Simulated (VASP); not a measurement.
# TiSi2: P into a neighbouring Ti vacancy, part 4 of 4

How hard is this move in TiSi2: P into a neighbouring Ti vacancy? Both ends are relaxed first, then a band of images between them. The start is a computed cell from the Materials Project.

VASP 6.6.1, plane waves and PAW; the level of theory is named at each step.

So far. Step 3 (Relax the start): P moved by 0.81 Å, so this state is no longer the site that was set up, and the path will join the minima actually found. Step 4 (Relax the end): The run ended after 26 ionic steps, 1.504 eV below its first step, once the forces on the free atoms met EDIFFG = -0.05.

**5. Nudged elastic band**

Level of this step: PBEsol; plane waves and PAW (Ti, P, Si) (VASP).

Images on a straight line between the ends relax across the path, while springs keep them spaced along it.

Input file INCAR:

```
SYSTEM = Ti6Si16P
PREC = Normal
ENCUT = 280
EDIFF = 1E-05
NELM = 120
ISMEAR = 1
SIGMA = 0.15
LREAL = Auto
ALGO = Fast
GGA = PS
NBANDS = 69
LASPH = .TRUE.
LWAVE = .FALSE.
LCHARG = .FALSE.
IMAGES = 3
SPRING = -5
IBRION = 1
POTIM = 0.3
NSW = 60
EDIFFG = -0.05
ISYM = 0
ISIF = 0
```

Input file POSCAR:

```
Ti6Si16P
1.0
    1.7584946145      6.6672545977      3.5636577142
    1.7584946145     -6.6672545977      3.5636577142
    7.0339784580      0.0000000000      0.0000000000
Ti P Si
6 1 16
Direct
    0.5177326634      0.7151122311      0.6926978246
    0.0276840721      0.2200331160      0.4376873196
    0.0311472547      0.2253008920      0.9358958570
    0.9832420106      0.7679913103      0.5603797125
    0.4771027365      0.2604442482      0.3130071732
    0.4872801986      0.2727255101      0.8115543301
    0.9141166022      0.8313701956      0.0627703778
    0.8755605971      0.3840375619      0.1856754089
    0.8833128566      0.3760753831      0.6827564091
    0.3811022620      0.8668797421      0.4363949933
    0.3718403599      0.8742565623      0.9422439568
    0.6340638050      0.1144499755      0.0631384558
    0.6265300717      0.1208317402      0.5638963844
    0.1367691025      0.6183270959      0.3091502625
    0.1245505035      0.6237365229      0.8134460415
    0.1821528137      0.0546571546      0.1830827678
    0.1839067352      0.0546821515      0.6969780204
    0.7032086656      0.5674334032      0.4190533370
    0.7051924138      0.5709401984      0.9431982527
    0.3310442144      0.4350784135      0.0731840362
    0.3286715193      0.4389815884      0.5402895104
    0.7850881889      0.9385304498      0.3166407001
    0.7784750312      0.9396976579      0.8260458617
```

Input file KPOINTS:

```
Automatic mesh
0
Gamma
3 3 3
0 0 0
```

Input file 00/POSCAR:

```
Ti6Si16P
1.0
    1.7584946145      6.6672545977      3.5636577142
    1.7584946145     -6.6672545977      3.5636577142
    7.0339784580      0.0000000000      0.0000000000
Ti P Si
6 1 16
Direct
    0.5177326634      0.7151122311      0.6926978246
    0.0276840721      0.2200331160      0.4376873196
    0.0311472547      0.2253008920      0.9358958570
    0.9832420106      0.7679913103      0.5603797125
    0.4771027365      0.2604442482      0.3130071732
    0.4872801986      0.2727255101      0.8115543301
    0.9141166022      0.8313701956      0.0627703778
    0.8755605971      0.3840375619      0.1856754089
    0.8833128566      0.3760753831      0.6827564091
    0.3811022620      0.8668797421      0.4363949933
    0.3718403599      0.8742565623      0.9422439568
    0.6340638050      0.1144499755      0.0631384558
    0.6265300717      0.1208317402      0.5638963844
    0.1367691025      0.6183270959      0.3091502625
    0.1245505035      0.6237365229      0.8134460415
    0.1821528137      0.0546571546      0.1830827678
    0.1839067352      0.0546821515      0.6969780204
    0.7032086656      0.5674334032      0.4190533370
    0.7051924138      0.5709401984      0.9431982527
    0.3310442144      0.4350784135      0.0731840362
    0.3286715193      0.4389815884      0.5402895104
    0.7850881889      0.9385304498      0.3166407001
    0.7784750312      0.9396976579      0.8260458617
```

Input file 01/POSCAR:

```
Ti6Si16P
1.0
    1.7584946145      6.6672545977      3.5636577142
    1.7584946145     -6.6672545977      3.5636577142
    7.0339784580      0.0000000000      0.0000000000
Ti P Si
6 1 16
Direct
    0.5172438186      0.7190698120      0.6920766114
    0.0236174287      0.2215601353      0.4380905341
    0.0287677993      0.2285616530      0.9363208706
    0.9826412492      0.7717943518      0.5600708002
    0.4746533202      0.2636351253      0.3135847292
    0.4831655309      0.2741566494      0.8122904158
    0.8314020861      0.7902474312      0.0935893735
    0.8728305392      0.3842003634      0.1861591883
    0.8806395064      0.3766395036      0.6836564705
    0.3794671274      0.8688239948      0.4366493287
    0.3695144480      0.8758007913      0.9421277442
    0.6314012598      0.1143543226      0.0636026283
    0.6237614072      0.1214554081      0.5649082044
    0.1340074414      0.6200583391      0.3089220180
    0.1229697080      0.6258084529      0.8137069826
    0.1780800900      0.0564502360      0.1819481041
    0.1806625171      0.0560727030      0.7003940023
    0.7061904108      0.5656983930      0.4211472082
    0.7079286030      0.5678275025      0.9413878082
    0.3275046794      0.4369626498      0.0717620695
    0.3249966412      0.4403795811      0.5436897561
    0.7867204712      0.9361799728      0.3141453836
    0.7831449343      0.9372782043      0.8273454173
```

Input file 02/POSCAR:

```
Ti6Si16P
1.0
    1.7584946145      6.6672545977      3.5636577142
    1.7584946145     -6.6672545977      3.5636577142
    7.0339784580      0.0000000000      0.0000000000
Ti P Si
6 1 16
Direct
    0.5167549739      0.7230273928      0.6914553982
    0.0195507852      0.2230871546      0.4384937486
    0.0263883440      0.2318224140      0.9367458843
    0.9820404878      0.7755973932      0.5597618878
    0.4722039040      0.2668260024      0.3141622851
    0.4790508632      0.2755877886      0.8130265016
    0.7486875700      0.7491246667      0.1244083692
    0.8701004812      0.3843631648      0.1866429678
    0.8779661563      0.3772036240      0.6845565318
    0.3778319928      0.8707682474      0.4369036640
    0.3671885360      0.8773450204      0.9420115315
    0.6287387145      0.1142586697      0.0640668008
    0.6209927427      0.1220790760      0.5659200244
    0.1312457803      0.6217895822      0.3086937734
    0.1213889124      0.6278803828      0.8139679236
    0.1740073664      0.0582433175      0.1808134405
    0.1774182990      0.0574632544      0.7038099843
    0.7091721559      0.5639633828      0.4232410795
    0.7106647921      0.5647148066      0.9395773636
    0.3239651444      0.4388468862      0.0703401028
    0.3213217632      0.4417775738      0.5470900018
    0.7883527534      0.9338294959      0.3116500672
    0.7878148374      0.9348587506      0.8286449730
```

Input file 03/POSCAR:

```
Ti6Si16P
1.0
    1.7584946145      6.6672545977      3.5636577142
    1.7584946145     -6.6672545977      3.5636577142
    7.0339784580      0.0000000000      0.0000000000
Ti P Si
6 1 16
Direct
    0.5162661292      0.7269849737      0.6908341850
    0.0154841418      0.2246141739      0.4388969631
    0.0240088886      0.2350831750      0.9371708980
    0.9814397263      0.7794004347      0.5594529754
    0.4697544878      0.2700168795      0.3147398410
    0.4749361955      0.2770189278      0.8137625874
    0.6659730538      0.7080019022      0.1552273649
    0.8673704232      0.3845259663      0.1871267472
    0.8752928062      0.3777677445      0.6854565932
    0.3761968581      0.8727125001      0.4371579994
    0.3648626240      0.8788892494      0.9418953188
    0.6260761692      0.1141630168      0.0645309734
    0.6182240782      0.1227027438      0.5669318445
    0.1284841192      0.6235208254      0.3084655288
    0.1198081169      0.6299523128      0.8142288646
    0.1699346427      0.0600363990      0.1796787768
    0.1741740808      0.0588538058      0.7072259662
    0.7121539010      0.5622283727      0.4253349508
    0.7134009812      0.5616021107      0.9377669191
    0.3204256093      0.4407311225      0.0689181362
    0.3176468851      0.4431755666      0.5504902475
    0.7899850356      0.9314790190      0.3091547507
    0.7924847404      0.9324392970      0.8299445286
```

Input file 04/POSCAR:

```
Ti6Si16P
1.0
    1.7584946145      6.6672545977      3.5636577142
    1.7584946145     -6.6672545977      3.5636577142
    7.0339784580      0.0000000000      0.0000000000
Ti P Si
6 1 16
Direct
    0.5157772844      0.7309425546      0.6902129718
    0.0114174984      0.2261411932      0.4393001776
    0.0216294332      0.2383439360      0.9375959116
    0.9808389649      0.7832034762      0.5591440631
    0.4673050715      0.2732077566      0.3153173970
    0.4708215278      0.2784500671      0.8144986731
    0.5832585377      0.6668791378      0.1860463606
    0.8646403653      0.3846887678      0.1876105266
    0.8726194560      0.3783318650      0.6863566546
    0.3745617235      0.8746567528      0.4374123348
    0.3625367121      0.8804334784      0.9417791062
    0.6234136240      0.1140673639      0.0649951459
    0.6154554137      0.1233264117      0.5679436645
    0.1257224581      0.6252520685      0.3082372843
    0.1182273214      0.6320242427      0.8144898057
    0.1658619190      0.0618294804      0.1785441132
    0.1709298627      0.0602443573      0.7106419481
    0.7151356462      0.5604933625      0.4274288220
    0.7161371704      0.5584894148      0.9359564746
    0.3168860743      0.4426153588      0.0674961695
    0.3139720070      0.4445735593      0.5538904932
    0.7916173179      0.9291285420      0.3066594342
    0.7971546435      0.9300198434      0.8312440842
```

PAW data sets: Ti, P and Si (PBE family, release 64).

Run with:

```sh
> mpirun -np 3 vasp_std
```

The program printed:

```text
[banner, memory and clock lines left out]
running    3 mpi-ranks, on    1 nodes
 each image running on    1 cores
 distrk:  each k-point on    1 cores,    1 groups
 distr:  one band on    1 cores,    1 groups

 POSCAR found type information on POSCAR TiP Si
 01/POSCAR found :  3 types and      23 ions
 [... a notice as in an earlier step ...]

 LDA part: xc-table for (Slater+PW92), standard interpolation
 POSCAR found type information on POSCAR TiP Si
 00/POSCAR found :  3 types and      23 ions
 POSCAR found type information on POSCAR TiP Si
 04/POSCAR found :  3 types and      23 ions
 POSCAR, INCAR and KPOINTS ok, starting setup
 FFT: planning ... GRIDC
 FFT: planning ... GRID_SOFT
 FFT: planning ... GRID
 WAVECAR not read
 entering main loop
       N       E                     dE             d eps       ncg     rms          rms(c)
DAV:   1     0.350547478158E+03    0.35055E+03   -0.21355E+04  1932   0.709E+02
DAV:   2    -0.106360473137E+03   -0.45691E+03   -0.43035E+03  1932   0.206E+02
DAV:   3    -0.164656646948E+03   -0.58296E+02   -0.55213E+02  2688   0.677E+01
DAV:   4    -0.167046290544E+03   -0.23896E+01   -0.23590E+01  2512   0.147E+01
DAV:   5    -0.167100543925E+03   -0.54253E-01   -0.54142E-01  2544   0.230E+00    0.441E+01
RMM:   6    -0.157014849279E+03    0.10086E+02   -0.78260E+01  1935   0.310E+01    0.111E+01
RMM:   7    -0.155685055958E+03    0.13298E+01   -0.11134E+01  1932   0.143E+01    0.129E+01
RMM:   8    -0.155771569680E+03   -0.86514E-01   -0.56329E+00  1988   0.630E+00    0.242E+00
RMM:   9    -0.155727427996E+03    0.44142E-01   -0.12556E+00  1933   0.432E+00    0.248E+00
RMM:  10    -0.155677020387E+03    0.50408E-01   -0.39381E-01  1935   0.233E+00    0.280E+00
RMM:  11    -0.155673724260E+03    0.32961E-02   -0.10495E-01  2005   0.994E-01    0.145E+00
RMM:  12    -0.155671451702E+03    0.22726E-02   -0.34099E-02  2060   0.507E-01    0.959E-01
RMM:  13    -0.155671556043E+03   -0.10434E-03   -0.22329E-02  1934   0.406E-01    0.673E-01
RMM:  14    -0.155669817244E+03    0.17388E-02   -0.56598E-03  1962   0.264E-01    0.319E-01
RMM:  15    -0.155669471789E+03    0.34545E-03   -0.21824E-03  1983   0.128E-01    0.193E-01
RMM:  16    -0.155669356433E+03    0.11536E-03   -0.87772E-04  2014   0.810E-02    0.117E-01
RMM:  17    -0.155669356337E+03    0.95932E-07   -0.30248E-04  1991   0.478E-02    0.623E-02
RMM:  18    -0.155669347439E+03    0.88981E-05   -0.92245E-05  1773   0.299E-02
   1 F= -.15566935E+03 E0= -.15567069E+03  d E =-.155669E+03
 BRION: g(F)=  0.119E+01 g(S)=  0.000E+00
 bond charge predicted
       N       E                     dE             d eps       ncg     rms          rms(c)
DAV:   1    -0.155855468828E+03   -0.18611E+00   -0.21292E+00  2296   0.443E+00    0.114E+00
RMM:   2    -0.155883134659E+03   -0.27666E-01   -0.27818E-01  1932   0.214E+00    0.124E+00
RMM:   3    -0.155872457147E+03    0.10678E-01   -0.61455E-02  1932   0.106E+00    0.442E-01
RMM:   4    -0.155872006490E+03    0.45066E-03   -0.13187E-02  1986   0.447E-01    0.346E-01
RMM:   5    -0.155871619416E+03    0.38707E-03   -0.45572E-03  1935   0.282E-01    0.215E-01
RMM:   6    -0.155871476023E+03    0.14339E-03   -0.21791E-03  1934   0.178E-01    0.118E-01
RMM:   7    -0.155871363618E+03    0.11240E-03   -0.70373E-04  1959   0.103E-01    0.493E-02
RMM:   8    -0.155871385968E+03   -0.22350E-04   -0.31820E-04  2102   0.497E-02    0.309E-02
RMM:   9    -0.155871375433E+03    0.10535E-04   -0.72305E-05  1857   0.304E-02    0.130E-02
RMM:  10    -0.155871375787E+03   -0.35403E-06   -0.23273E-05  1399   0.156E-02
   2 F= -.15587138E+03 E0= -.15587263E+03  d E =-.202028E+00
[... from here on, the cycles between the ionic steps are left out ...]
   3 F= -.15597616E+03 E0= -.15597737E+03  d E =-.104785E+00
   4 F= -.15600744E+03 E0= -.15600863E+03  d E =-.312821E-01
   5 F= -.15602452E+03 E0= -.15602566E+03  d E =-.170728E-01
   6 F= -.15603399E+03 E0= -.15603510E+03  d E =-.947384E-02
   7 F= -.15604321E+03 E0= -.15604431E+03  d E =-.922398E-02
   8 F= -.15605373E+03 E0= -.15605481E+03  d E =-.105186E-01
   9 F= -.15606299E+03 E0= -.15606406E+03  d E =-.926250E-02
  10 F= -.15607513E+03 E0= -.15607618E+03  d E =-.121346E-01
  11 F= -.15608914E+03 E0= -.15609019E+03  d E =-.140143E-01
  12 F= -.15610373E+03 E0= -.15610478E+03  d E =-.145874E-01
  13 F= -.15611826E+03 E0= -.15611933E+03  d E =-.145266E-01
  14 F= -.15613674E+03 E0= -.15613785E+03  d E =-.184799E-01
  15 F= -.15616228E+03 E0= -.15616347E+03  d E =-.255424E-01
  16 F= -.15618379E+03 E0= -.15618506E+03  d E =-.215082E-01
  17 F= -.15621941E+03 E0= -.15622085E+03  d E =-.356224E-01
  18 F= -.15624317E+03 E0= -.15624473E+03  d E =-.237632E-01
  19 F= -.15626928E+03 E0= -.15627098E+03  d E =-.261012E-01
  20 F= -.15628946E+03 E0= -.15629127E+03  d E =-.201813E-01
  21 F= -.15629774E+03 E0= -.15629959E+03  d E =-.828103E-02
  22 F= -.15629823E+03 E0= -.15630008E+03  d E =-.492387E-03
  23 F= -.15629756E+03 E0= -.15629941E+03  d E =0.667667E-03
  24 F= -.15629706E+03 E0= -.15629890E+03  d E =0.497997E-03
  25 F= -.15629478E+03 E0= -.15629660E+03  d E =0.228747E-02
  26 F= -.15629500E+03 E0= -.15629682E+03  d E =-.224291E-03
  27 F= -.15629674E+03 E0= -.15629858E+03  d E =-.174156E-02
  28 F= -.15629798E+03 E0= -.15629983E+03  d E =-.124145E-02
  29 F= -.15630776E+03 E0= -.15630965E+03  d E =-.978094E-02
  30 F= -.15631809E+03 E0= -.15632001E+03  d E =-.103238E-01
  31 F= -.15632478E+03 E0= -.15632673E+03  d E =-.669091E-02
  32 F= -.15632826E+03 E0= -.15633023E+03  d E =-.347790E-02
  33 F= -.15632881E+03 E0= -.15633078E+03  d E =-.554008E-03
  34 F= -.15632836E+03 E0= -.15633033E+03  d E =0.448350E-03
  35 F= -.15632881E+03 E0= -.15633078E+03  d E =-.448036E-03
  36 F= -.15632915E+03 E0= -.15633111E+03  d E =-.334674E-03
  37 F= -.15632914E+03 E0= -.15633111E+03  d E =0.625557E-05
  38 F= -.15632837E+03 E0= -.15633033E+03  d E =0.770892E-03
  39 F= -.15632946E+03 E0= -.15633142E+03  d E =-.108866E-02
  40 F= -.15633196E+03 E0= -.15633393E+03  d E =-.250084E-02
  41 F= -.15633058E+03 E0= -.15633254E+03  d E =0.138200E-02
  42 F= -.15633055E+03 E0= -.15633252E+03  d E =0.272541E-04
  43 F= -.15633298E+03 E0= -.15633496E+03  d E =-.243586E-02
  44 F= -.15633058E+03 E0= -.15633255E+03  d E =0.240245E-02
  45 F= -.15633165E+03 E0= -.15633362E+03  d E =-.106680E-02
  46 F= -.15633301E+03 E0= -.15633499E+03  d E =-.136188E-02
  47 F= -.15632887E+03 E0= -.15633083E+03  d E =0.414165E-02
  48 F= -.15632911E+03 E0= -.15633107E+03  d E =-.241299E-03
  49 F= -.15632969E+03 E0= -.15633165E+03  d E =-.579499E-03
  50 F= -.15633340E+03 E0= -.15633537E+03  d E =-.371084E-02
  51 F= -.15633545E+03 E0= -.15633742E+03  d E =-.205340E-02
  52 F= -.15633569E+03 E0= -.15633766E+03  d E =-.238310E-03
  53 F= -.15633573E+03 E0= -.15633770E+03  d E =-.331460E-04
  54 F= -.15633583E+03 E0= -.15633779E+03  d E =-.101135E-03
  55 F= -.15633808E+03 E0= -.15634005E+03  d E =-.225306E-02
  56 F= -.15633949E+03 E0= -.15634146E+03  d E =-.140838E-02
 BRION: g(F)=  0.127E-02 g(S)=  0.000E+00 retain N=  6 mean eig= 4.22
 eig:   7.276  7.276  3.669  3.233  1.943  1.943
 bond charge predicted
       N       E                     dE             d eps       ncg     rms          rms(c)
DAV:   1    -0.156340082792E+03   -0.59178E-03   -0.86470E-03  1932   0.260E-01    0.221E-02
RMM:   2    -0.156340092530E+03   -0.97386E-05   -0.17095E-04  1938   0.542E-02    0.227E-02
RMM:   3    -0.156340087669E+03    0.48607E-05   -0.46185E-05  1661   0.266E-02
  57 F= -.15634009E+03 E0= -.15634206E+03  d E =-.599236E-03
 BRION: g(F)=  0.123E-02 g(S)=  0.000E+00 retain N=  5 mean eig= 4.28
 eig:   6.449  6.449  1.616  0.451  6.441
 reached required accuracy - stopping structural energy minimisation
```

Run time: 21 min. Hardware: 3 MPI ranks of Intel Xeon 6975P-C (Granite Rapids), shared host; peak memory 0.68 GiB.

OUTCAR, selected parts (step 5):

```text
   NELECT =      93.0000    total number of electrons

  tangential force (eV/A)        -0.408053
  left and right image   1.431303  1.427466 A

  tangential force (eV/A)        -0.399473
  left and right image   1.438137  1.433976 A

 E-fermi :   8.1362

 k-point     1 :       0.0000    0.0000    0.0000
  band No.  band energies     occupation
    ...
     43       7.0539      2.00000
     44       7.2035      2.00000
     45       7.2899      2.00000
     46       7.5191      2.00000
     47       7.8706      2.03115
     48       8.3491     -0.06208
     49       9.0998     -0.00000
     50       9.2004     -0.00000
     51       9.2956     -0.00000
     52       9.3501     -0.00000
    ...

 POSITION                                       TOTAL-FORCE (eV/Angst)
 -----------------------------------------------------------------------------------
      7.05130     -1.55796      4.22070        -0.004277     -0.007385     -0.011776
      3.52882     -1.53044      0.72356        -0.003796      0.013172     -0.032233
      7.04494     -1.53240      0.73581         0.008038      0.004605      0.000075
      7.03080      1.19437      6.08510         0.001576      0.002675     -0.039091
      3.50957      1.20027      2.45321        -0.004073      0.015884     -0.019194
      7.05289      1.19084      2.51905         0.008656     -0.001574      0.036919
      3.52019      0.25908      5.94429        -0.005547      0.167797      0.293730
      3.52858      3.04182      4.31503        -0.004990     -0.013891     -0.009976
      7.02673      3.14660      4.32006         0.003737     -0.012202     -0.011784
      5.26922     -3.47396      4.28121         0.001630     -0.006947     -0.019186
      8.82564     -3.59409      4.26300         0.002613     -0.007944     -0.012980
      1.76532      3.21874      2.49483         0.005172      0.001699     -0.005746
      5.29174      3.12862      2.48846        -0.005507     -0.000694     -0.009431
      3.50909     -3.45998      2.52332         0.006984      0.004933     -0.015086
      7.04455     -3.57066      2.49874        -0.002681      0.005562     -0.018226
      1.70443      0.58471      0.66855         0.017574      0.023240     -0.005527
      5.35551      0.62123      0.65889        -0.025426      0.012369      0.003876
      5.21587      0.71382      4.35303        -0.033558     -0.107713     -0.019550
      8.85790      0.67508      4.36714         0.050198     -0.080575     -0.007327
      1.88018     -0.94088      2.56979        -0.000008     -0.003268     -0.016162
      5.17009     -0.95412      2.56852        -0.011475     -0.018573     -0.021031
      5.28463     -1.26267      5.96940        -0.023070      0.000072     -0.027795
      8.83132     -1.32488      5.95338         0.018232      0.008758     -0.032501
 -----------------------------------------------------------------------------------
    total drift:                               -0.003899     -0.014258     -0.012653

  FREE ENERGIE OF THE ION-ELECTRON SYSTEM (eV)
  ---------------------------------------------------
  free  energy   TOTEN  =      -156.3400876695 eV

  energy  without entropy=     -156.3460169089  energy(sigma->0) =     -156.34206408

  tangential force (eV/A)        -0.404308
  left and right image   1.442896  1.438062 A

[... 6 parts as in an earlier step ...]

[... 8 further parts left out ...]
```

Images along the path:

```
image  path (A)  energy (eV)       P7: x, y, z (Å)
    0     0.000       0.0000   3.511, 0.552, 6.220
    1     1.443       0.0287   3.520, 0.259, 5.944
    2     2.881       0.8249  3.518, -0.016, 5.323
    3     4.319       0.0410  3.532, -0.251, 4.748
    4     5.760       0.0017  3.507, -0.558, 4.455
```

Numbers from this step:

- electronic cycles: 292
- path length: 5.760 Å
- barrier: 0.8249 eV
- barrier in the reverse direction: 0.8232 eV
- barrier from a spline through the images: 0.8248 eV
- reaction energy: 0.001667 eV

What the program prints for this run, and its count of cycles, belong to image 1; the force that counts for the threshold is the band's, across the path.

**6. What came out**

```yaml
hop: P into a neighbouring Ti vacancy
barrier: 0.825 eV
barrier_in_the_reverse_direction: 0.823 eV
barrier_from_a_spline_through_the_images: 0.825 eV
reaction_energy: 0.00167 eV
path_length: 5.76 Å
```

The barrier is 0.82 eV forwards and 0.82 eV backwards. With an attempt frequency of 10¹³ per second, taken as a typical value, this barrier gives about 10^-1 hops a second at 300 K. Both ends are alike and an image sits at the midpoint, which is the saddle if the path is symmetric. An end state left the site that was set up, so the path joins other places than the title names. The band met its force threshold after 57 steps. Cell and mesh are small and were not tested. The band started on a straight line, so other routes may lie lower.

[Lines on the potential files, build, host, timing and source positions are cut from VASP's logs without a mark.]

[Logs are printed without paths, hosts, clocks, repeated set-up lines and the standing remarks that a program may print on its own settings, such as how far it seeks lower states.]

[Hosts, paths, dates, database ids (printed as entryN), source tags and the programs' standing remarks are cut or masked in the printed files.]

[Runs that stopped without an error message from VASP are left out.]
